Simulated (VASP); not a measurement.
ZrS₂ (1T layered): computed properties

Method: LDA (Ceperley-Alder, Perdew-Zunger), VASP's LDA PAW potentials (set 64) (plane waves; VASP).

For ZrS2, the space group is P-3m1 (164) and the cell comes out as a = b = 3.6022 Å, c = 5.6276 Å, α = β = 90.00°, γ = 120.00°. The volume per atom comes out as 21.08 Å^3/atom and the band gap (over mesh and band path) is 0.45 eV. The smallest direct gap (over mesh and band path) comes out as 1.26 eV and the band-edge character is indirect, Γ to L. The density is 4.08 g/cm³ and the optical Γ-point spectrum is 167 (×2), 256 (×2), 321, 325 cm⁻¹.

```cif
data_S2Zr
_chemical_formula_sum 'Zr1 S2'
_space_group_name_H-M_alt 'P-3m1'
_space_group_IT_number 164
_space_group_name_Hall '-P 3 2"'
_cell_length_a 3.60216
_cell_length_b 3.60216
_cell_length_c 5.62759
_cell_angle_alpha 90.000
_cell_angle_beta 90.000
_cell_angle_gamma 120.000
loop_
_atom_site_label
_atom_site_type_symbol
_atom_site_symmetry_multiplicity
_atom_site_Wyckoff_symbol
_atom_site_fract_x
_atom_site_fract_y
_atom_site_fract_z
_atom_site_occupancy
Zr1 Zr 1 a 0.00000 0.00000 0.00000 1
S1 S 2 d 0.33333 0.66667 0.25737 1
```

Measured: gap 1.70 eV (computed value off by -1.25 eV), as given by Miłosz Rybak et al., Nanomaterials (2022), arXiv:2210.12074; a 3.662 Å (computed value off by -1.6 %), as given by Torbjörn Björkman, The Journal of Chemical Physics (2014), arXiv:1406.2436; c 5.805 Å (computed value off by -3.0 %), as given by Torbjörn Björkman, The Journal of Chemical Physics (2014), arXiv:1406.2436 [zero-point anharmonic expansion removed (computed with revB86b-DF2); no thermal correction]. The calculation is for a static lattice, while the measured a holds thermal and zero-point effects, which are part of the difference.

The compound is ZrS2 in the 1T layered structure. It was relaxed first, which changed the volume by -6 %. Symmetry was kept, so distortions that lower it aren't found.
